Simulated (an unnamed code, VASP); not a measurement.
# Cross-check of SnS between VASP and the unnamed code

One calculation is typed for both programs; each brings its own data sets. How far apart do they land? The structure shown is the start of the unnamed-code relaxation below; VASP solves that cell, so the two are compared at the walk's first step.

Calculated with the unnamed code; plane waves, with VASP 6.6.1 beside it; PBE with D3(BJ).

**1. Starting point**

The structure is orthorhombic, space group Pnma (No. 62). Conventional cell: a = 11.124 Å, b = 3.984 Å, c = 4.350 Å, α = 90.00°, β = 90.00°, γ = 90.00°. Nearest to S lie 3 Sn at 2.65 to 2.69 Å. Nearest to Sn lie 3 S at 2.65 to 2.69 Å. Farther neighbours and most contacts between anions are not listed.

**2. The unnamed code: relaxation, PBE with D3(BJ)**

The unnamed code runs on its PAW soft_1 files.

The two programs are compared at the cell with which this relaxation starts, whose forces are those of its first step.

input.yaml

```yaml
crystal:
  lattice:
    - [11.1241799775, 0.0, 0.0]
    - [0.0, 3.9843785045, 0.0]
    - [0.0, 0.0, 4.3498682941]
  atoms:
    - { symbol: S, position: [0.8530925295, 0.25, 0.4742460366] }
    - { symbol: S, position: [0.6469074705, 0.75, 0.9742460366] }
    - { symbol: S, position: [0.3530925295, 0.25, 0.0257539634] }
    - { symbol: S, position: [0.1469074705, 0.75, 0.5257539634] }
    - { symbol: Sn, position: [0.1178746872, 0.25, 0.1178630204] }
    - { symbol: Sn, position: [0.3821253128, 0.75, 0.6178630204] }
    - { symbol: Sn, position: [0.6178746872, 0.25, 0.3821369796] }
    - { symbol: Sn, position: [0.8821253128, 0.75, 0.8821369796] }
kpoints:
  mp_grid: { grid: [4, 16, 16] }
hamiltonian:
  xc: pbe
  dispersion: d3bj
  pseudopotentials: { kind: paw, paw: { folder: soft_1 } }
scf:
  occupations: { method: gaussian, width: 0.02 }
output:
  forces: true
  stress: true
  eigenvalues: true
relax:
  adjacent_minimum: "off"
  f_tol: 0.001
  max_steps: 60
  cell: { stress_tol: 0.01, fix: [c, angles] }
```

The run is started by

```
$ dft run input.yaml --threads 8 --pin off --max-ram 16384MiB --backend cpu --events-out ev --progress --plain --runs-dir out
```

Numbers of over 12 decimals in the logs are rounded to 6 here.

Log:

```text
Engine: dft, aarch64-unknown-linux-gnu
Pseudopotentials: kind: paw
Pseudopotential: S, paw, valence charge 6, recommended cutoff 420 eV (normal), soft_1/S.paw
Pseudopotential: Sn, paw, valence charge 14, recommended cutoff 420 eV (normal), soft_1/Sn.paw
Functional definition: PBE
  parameter kappa = 0.804
  parameter beta = 0.066725
  exchange = pbe_x(kappa = kappa, mu = beta*pi^2/3)
  correlation = pbe_c(beta = beta)
Crystal: 8 atoms, lattice volume = 192.799 Å³
Basis set: ecut = 420 eV, 3767 PW (Γ), exchange–correlation on 150×54×60 points (8 copies of the dense FFT grid, shifted against one another)
Bands: 48, of which v1, the nominal top of the filled ones, is band 40 counted from 1 (39 counted from 0)
Symmetry: 8 space group operations
Space group: Pnma (ITA 62), of the structure as read, at distance tolerance 5.8e-5 Å
k-points: 243 of 1024
Non-local potential: S, projectors of the file, l = 0: 2, l = 1: 2, l = 2: 1
Non-local potential: Sn, projectors of the file, l = 0: 2, l = 1: 2, l = 2: 2, l = 3: 1
PAW form: soft (Blöchl's): semilocal exchange-correlation on the pseudo side does not see the compensation charge
PAW one-centre angular grid: S, 110 points (default); XC on 64 Gauss nodes
PAW one-centre angular grid: Sn, 590 points (default); XC on 64 Gauss nodes
Initial density: superposition of atomic densities (chi_scale 0.1, normalization cell, long waves kept (reshape's long-wave potential 0.02 eV rms))
Initial wavefunctions: pseudopotential atomic-orbital guess
Functional: x = pbe(κ = 0.804, μ = 0.219515), c = pbe(β = 0.066725)
SCF iter   1: F=—  HF=-27711.978484 eV  |F-HF|=—  |Δ(HF+E_count)|=         —  Δρ=2.36e-2  dr2=1.27e0  ethr=3.10e-3  ⟨swp⟩=7.4  Hψ=49310  notcnv=0  defer=1
preconditioner: auto → Resta (q_TF=auto, 2.356 Å⁻¹)  ε∞=3.1  [insulator: Δε(μ)=0.707 eV  Ē_g=16.341 eV  σ=0.020 eV  W_gap=1.00  n_scr=48 (ndim 8)  ℏωp=23.9 eV  f_vac=0.000  D(μ)=0.00/eV (n_scr^D=0)  ε∞_Penn≈3.1]
SCF iter   2: F=—  HF=-27711.733575 eV  |F-HF|=—  |Δ(HF+E_count)|=   2.45e-1  Δρ=1.21e-2  dr2=2.58e-1  ethr=1.59e-3  ⟨swp⟩=3.1  Hψ=24320  notcnv=0  defer=718
SCF iter   3: F=—  HF=-27711.723068 eV  |F-HF|=—  |Δ(HF+E_count)|=   1.05e-2  Δρ=3.12e-3  dr2=1.75e-2  ethr=3.23e-4  ⟨swp⟩=3.1  Hψ=20924  notcnv=0  defer=718
SCF iter   4: F=—  HF=-27711.727373 eV  |F-HF|=—  |Δ(HF+E_count)|=   4.30e-3  Δρ=4.97e-4  dr2=5.84e-4  ethr=2.19e-5  ⟨swp⟩=2.0  Hψ=15049  notcnv=0  defer=718
SCF iter   5: F=—  HF=-27711.727746 eV  |F-HF|=—  |Δ(HF+E_count)|=   3.74e-4  Δρ=2.07e-4  dr2=9.06e-5  ethr=7.30e-7  ⟨swp⟩=3.0  Hψ=21608  notcnv=0  defer=718
SCF iter   6: F=—  HF=-27711.727853 eV  |F-HF|=—  |Δ(HF+E_count)|=   1.06e-4  Δρ=5.04e-5  dr2=6.92e-6  ethr=1.13e-7  ⟨swp⟩=2.3  Hψ=17964  notcnv=0  defer=718
SCF iter   7: F=—  HF=-27711.727857 eV  |F-HF|=—  |Δ(HF+E_count)|=   3.85e-6  Δρ=8.86e-6  dr2=1.27e-7  ethr=8.65e-9  ⟨swp⟩=2.7  Hψ=20495  notcnv=0  defer=718
SCF iter   8: F=-27711.727857 eV  HF=-27711.727857 eV  |F-HF|=5.92e-9  |Δ(HF+E_count)|=   2.55e-7  Δρ=3.74e-6  dr2=2.80e-8  ethr=1.25e-10  ⟨swp⟩=13.0  Hψ=61278  notcnv=0
SCF 1 converged in 8 iterations: F = -27711.727857 eV  dr2 = 2.80e-8
  greatest PAW one-centre occupation: 0.992 electrons in one spin orbital (limit 2), on the Sn atom at site 6 (counted from 0), in its partial waves of l = 2
relax step   1: F+E_penalty+E_count = -27711.72785703 eV  Δ(F+E_penalty+E_count) = +0.000e0 eV  max|allowed force component| = 6.605e-2 eV/Å  Δτ_max = 0.0000 Å  P = -0.634 GPa  Ω = 192.799 Å³  fix = [c, alpha, beta, gamma]  reactions: c -1.091 GPa  (8 SCF iters, dr2 threshold 1.00e-7 eV, accepted)
[...]
relax step   6: F+E_penalty+E_count = -27711.73175823 eV  Δ(F+E_penalty+E_count) = -3.875e-5 eV  max|allowed force component| = 1.602e-3 eV/Å  Δτ_max = 0.0017 Å  P = -0.153 GPa  Ω = 191.671 Å³  energy of the carried Pulay correction = +1.007e-4 eV  fix = [c, alpha, beta, gamma]  reactions: c -0.454 GPa  (5 SCF iters, dr2 threshold 2.85e-9 eV, accepted)
[...]
relax step   7: F+E_penalty+E_count = -27711.73175953 eV  Δ(F+E_penalty+E_count) = -1.301e-6 eV  max|allowed force component| = 2.524e-4 eV/Å  Δτ_max = 0.0004 Å  P = -0.151 GPa  Ω = 191.683 Å³  energy of the carried Pulay correction = +9.967e-5 eV  fix = [c, alpha, beta, gamma]  reactions: c -0.454 GPa  (4 SCF iters, dr2 threshold 3.51e-10 eV, accepted)
[...]
relax step   8: F+E_penalty+E_count = -27711.73166038 eV  Δ(F+E_penalty+E_count) = +9.915e-5 eV  max|allowed force component| = 2.501e-4 eV/Å  Δτ_max = 0.0000 Å  P = -0.151 GPa  Ω = 191.683 Å³  fix = [c, alpha, beta, gamma]  reactions: c -0.454 GPa  stress off target by 1.05e-3 GPa on what of the cell is left free  SCF on the basis re-selected at this cell (its energy is not comparable with the rows above)  (5 SCF iters)
basis re-selected at this cell: Δ(F+E_penalty+E_count) = +9.915e-5 eV, ΔP = -0.000 GPa vs the last step (what re-selecting the basis moved, of the pressure what is left beyond the Pulay correction that the steps carried, after the strain that the cell walked since its last selection, with what the two solves' SCF thresholds leave and, on support functions, any second-order correction that the steps lacked; it is no m [...]
SCF converged after 5 iterations
Free energy (F): -27711.731660 eV
Harris-Foulkes:  -27711.731660 eV  (|F-HF|=1.46e-11)
Internal energy: -27711.731660 eV  (E = F + TS)
E sigma→0 (E₀):  -27711.731660 eV
Fermi energy:    8.829077 eV
--- Per-component energies (eV) ---
  E_band       = -392.021946
  E_kinetic    = 1087.595285
  E_local      = -4907.611539  (includes V_loc(G=0)·N_el)
  E_nonlocal   = 718.907419
  E_hartree    = 2342.449789
  E_xc         = -858.617727
  E_vxc        = -650.441156  (∫ρ·V_xc dr)
  E_paw        = -19907.246800  (= ΣΔE_a)
  E_vpaw       = -1325.372723  (= ΣTr[D̂ρ^β])
  E_aug_tail   = 0.001172  (compensation charges beyond the density's cutoff)
  E_ewald      = -6184.454569
  E_disp       = -2.754690  (pairwise vdW)
  E_smearing   = -0.000000  (= −TS)
  E_closure    = 0.000000  (closes the sum)
  Σ components = -27711.731660   (vs F -27711.731660, Δ=0.00e0)
--- Forces (eV/Å), atoms counted from 1 ---
  atom   1  S     -0.00025011    -0.00000000     0.00008525
  atom   2  S      0.00025011    -0.00000000     0.00008525
  atom   3  S     -0.00025011     0.00000000    -0.00008525
  atom   4  S      0.00025011     0.00000000    -0.00008525
  atom   5  Sn     0.00008887    -0.00000000     0.00002211
  atom   6  Sn    -0.00008887    -0.00000000     0.00002211
  atom   7  Sn     0.00008887     0.00000000    -0.00002211
  atom   8  Sn    -0.00008887     0.00000000    -0.00002211
  max |Σ_I F_I| component: 2.17e-19 eV/Å
--- Stress (GPa, compression-positive) ---
       -0.001051       0.000000       0.000000
        0.000000       0.000314      -0.000000
        0.000000      -0.000000      -0.453549
  P = ⅓ Tr σ = -0.1514 GPa (-1.514 kbar)
--- Band table (eV; the first three rows and the last of 243) ---
  k-point 0: bands = [... 36 lower, 6.5854, 7.3289, 7.5607, 7.8350, 9.4193, 11.4553, 11.4625, 11.5181, ... 4 higher]
  k-point 1: bands = [... 36 lower, 6.5914, 7.4130, 7.5118, 7.8478, 9.4282, 11.2558, 11.4937, 11.5417, ... 4 higher]
  k-point 2: bands = [... 36 lower, 6.6072, 7.3884, 7.6351, 7.8626, 9.4760, 10.8472, 11.5389, 11.6496, ... 4 higher]
  k-point 242: bands = [... 36 lower, 6.7863, 6.7863, 6.7863, 6.7863, 11.0687, 11.0687, 11.0687, 11.0687, ... 4 higher]
--- Relaxed structure (7 steps of the walk, 6 accepted, 1 SCFs on fresh bases) ---
  F+E_penalty+E_count = -27711.73166038 eV   max|allowed force component| = 2.501e-4 eV/Å   (the final SCF, on the basis selected at the relaxed cell)
  cell:  # Å, volume = 191.6830 Å³
    - [11.100290, 0, 0]
    - [0, 3.969841, 0]
    - [0, 0, 4.3498682941]
  atoms:
    - { symbol: S, position: [0.853188, 0.25, 0.473509] }
    - { symbol: S, position: [0.646812, 0.75, 0.973509] }
    - { symbol: S, position: [0.353188, 0.25, 0.026491] }
    - { symbol: S, position: [0.146812, 0.75, 0.526491] }
    - { symbol: Sn, position: [0.117424, 0.25, 0.122933] }
    - { symbol: Sn, position: [0.382576, 0.75, 0.622933] }
    - { symbol: Sn, position: [0.617424, 0.25, 0.377067] }
    - { symbol: Sn, position: [0.882576, 0.75, 0.877067] }
```

The job ended after 2 min (8 threads of Arm Neoverse V2, shared host; peak memory 1.8 GiB).

**3. VASP: single point, PBE with D3(BJ), start cell**

The same cell, functional, mesh and smearing now go to VASP, with its own data sets.

Lines of VASP's logs that name or quote its potential files are left out.

INCAR

```
SYSTEM = SnS
PREC = Accurate
ENCUT = 400
EDIFF = 1E-06
NELM = 120
ISMEAR = 0
SIGMA = 0.02
LREAL = .FALSE.
ALGO = Normal
GGA = PE
IVDW = 12
NBANDS = 49
LORBIT = 11
LWAVE = .FALSE.
LCHARG = .FALSE.
ISIF = 2
LASPH = .TRUE.
GGA_COMPAT = .FALSE.
EFERMI = MIDGAP
KPAR = 2
```

POSCAR

```
SnS
1.0
   11.1241800000      0.0000000000      0.0000000000
    0.0000000000      3.9843790000      0.0000000000
    0.0000000000      0.0000000000      4.3498680000
S Sn
4 4
Direct
    0.8530925426      0.2500000627      0.4742461151
    0.6469074574      0.7499999373      0.9742461151
    0.3530925426      0.2500000627      0.0257538849
    0.1469074574      0.7499999373      0.5257538849
    0.1178746658      0.2500000627      0.1178631168
    0.3821253342      0.7499999373      0.6178631168
    0.6178746658      0.2500000627      0.3821371131
    0.8821253342      0.7499999373      0.8821371131
```

KPOINTS

```
Automatic mesh
0
Gamma
4 16 16
0 0 0
```

Potentials, in the order of the species: S and Sn_d (PBE family, release 64).

The run is started by

```
$ mpirun -np 2 vasp_std
```

Log:

```text
[banner, memory and clock lines left out]
running    2 mpi-ranks, on    1 nodes
 distrk:  each k-point on    1 cores,    2 groups
 distr:  one band on    1 cores,    1 groups

 POSCAR found type information on POSCAR S Sn
 POSCAR found :  2 types and       8 ions
 LDA part: xc-table for (Slater+PW92), standard interpolation
 POSCAR, INCAR and KPOINTS ok, starting setup
 FFT: planning ... GRIDC
 FFT: planning ... GRID_SOFT
 FFT: planning ... GRID
 WAVECAR not read
 entering main loop
       N       E                     dE             d eps       ncg     rms          rms(c)
DAV:   1     0.824753250081E+03    0.82475E+03   -0.32190E+04 25425   0.188E+03
DAV:   2     0.107343509909E+03   -0.71741E+03   -0.69514E+03 23966   0.554E+02
DAV:   3    -0.272526153819E+02   -0.13460E+03   -0.12873E+03 28913   0.196E+02
DAV:   4    -0.363472817998E+02   -0.90947E+01   -0.89477E+01 28216   0.527E+01
DAV:   5    -0.367093933499E+02   -0.36211E+00   -0.36130E+00 29438   0.108E+01    0.116E+01
DAV:   6    -0.353849303744E+02    0.13245E+01   -0.28646E+00 33200   0.812E+00    0.776E+00
DAV:   7    -0.354012614409E+02   -0.16331E-01   -0.97906E-01 30867   0.339E+00    0.284E+00
DAV:   8    -0.353928384243E+02    0.84230E-02   -0.10511E-01 32260   0.199E+00    0.464E-01
DAV:   9    -0.353927951940E+02    0.43230E-04   -0.13852E-02 30153   0.719E-01    0.152E-01
DAV:  10    -0.353929951565E+02   -0.19996E-03   -0.12087E-03 30251   0.165E-01    0.100E-01
DAV:  11    -0.353931151572E+02   -0.12000E-03   -0.40748E-04 32399   0.111E-01    0.302E-02
DAV:  12    -0.353930959404E+02    0.19217E-04   -0.83246E-05 31297   0.480E-02    0.120E-02
DAV:  13    -0.353930987342E+02   -0.27938E-05   -0.10672E-05 23774   0.144E-02    0.533E-03
DAV:  14    -0.353930988804E+02   -0.14626E-06   -0.80804E-07 17354   0.618E-03
   1 F= -.38130833E+02 E0= -.38130833E+02  d E =-.166539-118
```

Parts of OUTCAR (step 3):

```text
ion  position               nearest neighbor table
   1  0.853  0.250  0.474-   7 2.65   8 2.69   8 2.69   8 3.27   8 3.27
   2  0.647  0.750  0.974-   8 2.65   7 2.69   7 2.69   7 3.27   7 3.27
   3  0.353  0.250  0.026-   5 2.65   6 2.69   6 2.69   6 3.27   6 3.27
   4  0.147  0.750  0.526-   6 2.65   5 2.69   5 2.69   5 3.27   5 3.27
   5  0.118  0.250  0.118-   3 2.65   4 2.69   4 2.69   4 3.27   4 3.27   8 3.45   8 3.45
   6  0.382  0.750  0.618-   4 2.65   3 2.69   3 2.69   3 3.27   3 3.27   7 3.45   7 3.45
   7  0.618  0.250  0.382-   1 2.65   2 2.69   2 2.69   2 3.27   2 3.27   6 3.45   6 3.45
   8  0.882  0.750  0.882-   2 2.65   1 2.69   1 2.69   1 3.27   1 3.27   5 3.45   5 3.45

  LATTYP: Found a simple orthorhombic cell.
 ALAT       =     3.9843790000
 B/A-ratio  =     1.0917304805
 C/A-ratio  =     2.7919482559

 Subroutine GETGRP returns: Found  8 space group operations
 (whereof  2 operations were pure point group operations)

The static configuration has the point symmetry S_2 .
 The point group associated with its full space group is D_2h.

 Found    243 irreducible k-points:

   k-points           NKPTS =    243   k-points in BZ     NKDIM =    243   number of bands    NBANDS=     49

   dimension x,y,z NGX =    80 NGY =   28 NGZ =   28
   dimension x,y,z NGXF=   160 NGYF=   56 NGZF=   56

   ENCUT  =  400.0 eV  29.40 Ry    5.42 a.u.  18.14  6.50  7.09*2*pi/ulx,y,z

   NELECT =      80.0000    total number of electrons

 k-points in reciprocal lattice and weights: Automatic mesh
   0.00000000  0.00000000  0.00000000       0.001
   0.25000000  0.00000000  0.00000000       0.002
   0.50000000  0.00000000  0.00000000       0.001
   0.00000000  0.06250000  0.00000000       0.002
   0.25000000  0.06250000  0.00000000       0.004
   0.50000000  0.06250000  0.00000000       0.002
   0.00000000  0.12500000  0.00000000       0.002
   0.25000000  0.12500000  0.00000000       0.004
   0.50000000  0.12500000  0.00000000       0.002
[...]
0.25000000  0.50000000  0.50000000       0.002
   0.50000000  0.50000000  0.50000000       0.001

 average (electrostatic) potential at core
       1 -85.1144       2 -85.1144       3 -85.1144       4 -85.1144       5-100.6383
       6-100.6383       7-100.6383       8-100.6383

 E-fermi :   6.6209

 k-point     1 :       0.0000    0.0000    0.0000
  band No.  band energies     occupation
    ...
     36       4.0855      2.00000
     37       4.4225      2.00000
     38       5.1058      2.00000
     39       5.3806      2.00000
     40       5.6459      2.00000
     41       7.2038      0.00000
     42       9.2969      0.00000
     43       9.3125      0.00000
     44       9.3690      0.00000
     45       9.6329      0.00000
    ...

 k-point     2 :       0.2500    0.0000    0.0000
  band No.  band energies     occupation
    ...
     36       3.9906      2.00000
     37       4.3592      2.00000
     38       4.5148      2.00000
     39       5.4464      2.00000
     40       5.6304      2.00000
     41       7.9329      0.00000
     42       9.0581      0.00000
     43       9.1664      0.00000
     44       9.4905      0.00000
     45       9.9069      0.00000
    ...

 k-point     3 :       0.5000    0.0000    0.0000
  band No.  band energies     occupation
    ...
     36       3.9048      2.00000
     37       4.1889      2.00000
     38       4.1889      2.00000
     39       5.5596      2.00000
     40       5.5596      2.00000
     41       8.9616      0.00000
     42       8.9616      0.00000
     43       9.0763      0.00000
     44       9.0763      0.00000
     45      10.2721      0.00000
    ...

 Edisp (eV)   -2.73773

  Total      -0.37552    -0.74976    -1.34322     0.00000    -0.00000     0.00000
  in kB      -3.12062    -6.23059   -11.16229     0.00000    -0.00000     0.00000
  external pressure =       -6.84 kB  Pullay stress =        0.00 kB

  energy-cutoff  :      400.00
  volume of cell :      192.80
      direct lattice vectors                 reciprocal lattice vectors
    11.124180000  0.000000000  0.000000000     0.089894266  0.000000000  0.000000000
     0.000000000  3.984379000  0.000000000     0.000000000  0.250980140  0.000000000
     0.000000000  0.000000000  4.349868000     0.000000000  0.000000000  0.229892034

 POSITION                                       TOTAL-FORCE (eV/Angst)
 -----------------------------------------------------------------------------------
      9.48996      0.99609      2.06291         0.000631     -0.000000      0.052535
      7.19631      2.98828      4.23784        -0.000631      0.000000      0.052535
      3.92787      0.99609      0.11203         0.000631      0.000000     -0.052535
      1.63422      2.98828      2.28696        -0.000631      0.000000     -0.052535
      1.31126      0.99609      0.51269         0.032841      0.000000      0.058887
      4.25083      2.98828      2.68762        -0.032841      0.000000      0.058887
      6.87335      0.99609      1.66225         0.032841     -0.000000     -0.058887
      9.81292      2.98828      3.83718        -0.032841      0.000000     -0.058887
 -----------------------------------------------------------------------------------
    total drift:                               -0.000438      0.001043     -0.001169

  FREE ENERGIE OF THE ION-ELECTRON SYSTEM (eV)
  ---------------------------------------------------
  free  energy   TOTEN  =       -38.1308327066 eV

  energy  without entropy=      -38.1308327066  energy(sigma->0) =      -38.13083271

 total charge
# of ion       s       p       d       tot
------------------------------------------
    1        1.354   2.340   0.000   3.694
    2        1.354   2.340   0.000   3.694
    3        1.354   2.340   0.000   3.694
    4        1.354   2.340   0.000   3.694
    5        1.346   0.735  10.006  12.088
    6        1.346   0.735  10.006  12.088
    7        1.346   0.735  10.006  12.088
    8        1.346   0.735  10.006  12.088
--------------------------------------------------
tot         10.801  12.299  40.025  63.124

[... 3 further parts left out ...]
```

The run ends at a pressure of -0.68 GPa, with forces up to 0.067 eV/Å.

**4. Side by side**

Known differences besides the potentials themselves: the cutoff is 420 eV in the unnamed code and 400 eV in VASP. Total energies have different zeros and are not compared.

Forces (eV/Å; atoms numbered as in POSCAR):

| atom | unnamed code x, y, z | VASP x, y, z |
| --- | --- | --- |
| S1 | 0.000, 0.000, 0.058 | 0.001, 0.000, 0.053 |
| S2 | 0.000, 0.000, 0.058 | -0.001, 0.000, 0.053 |
| S3 | 0.000, 0.000, -0.058 | 0.001, 0.000, -0.053 |
| S4 | 0.000, 0.000, -0.058 | -0.001, 0.000, -0.053 |
| Sn5 | 0.037, 0.000, 0.066 | 0.033, 0.000, 0.059 |
| Sn6 | -0.037, 0.000, 0.066 | -0.033, 0.000, 0.059 |
| Sn7 | 0.037, 0.000, -0.066 | 0.033, 0.000, -0.059 |
| Sn8 | -0.037, 0.000, -0.066 | -0.033, 0.000, -0.059 |

The forces differ by 4.0 meV/Å r.m.s., which is 11.3 % of the r.m.s. force of 0.035 eV/Å (both taken over all components).

**5. What came out**

| Property | Result |
| --- | --- |
| r.m.s. force difference (single point, PBE with D3(BJ), start cell) | 4.0 meV/Å |

In words: The r.m.s. force difference is 4.0 meV/Å (single point, PBE with D3(BJ), start cell), within the 12 meV/Å picked in this series as the mark of a large difference. How closely two codes agree says nothing of how well the functional describes the real material.

[Lines on the potential files, build, host, timing and source positions are cut from VASP's logs without a mark.]

[Logs are printed without paths, hosts, clocks, repeated set-up lines and the standing remarks that a program may print on its own settings, such as how far it seeks lower states.]

[Hosts, paths, dates, database ids (printed as entryN), source tags and the programs' standing remarks are cut or masked in the printed files.]

[VASP runs that did not converge can be left out without a line of their own.]
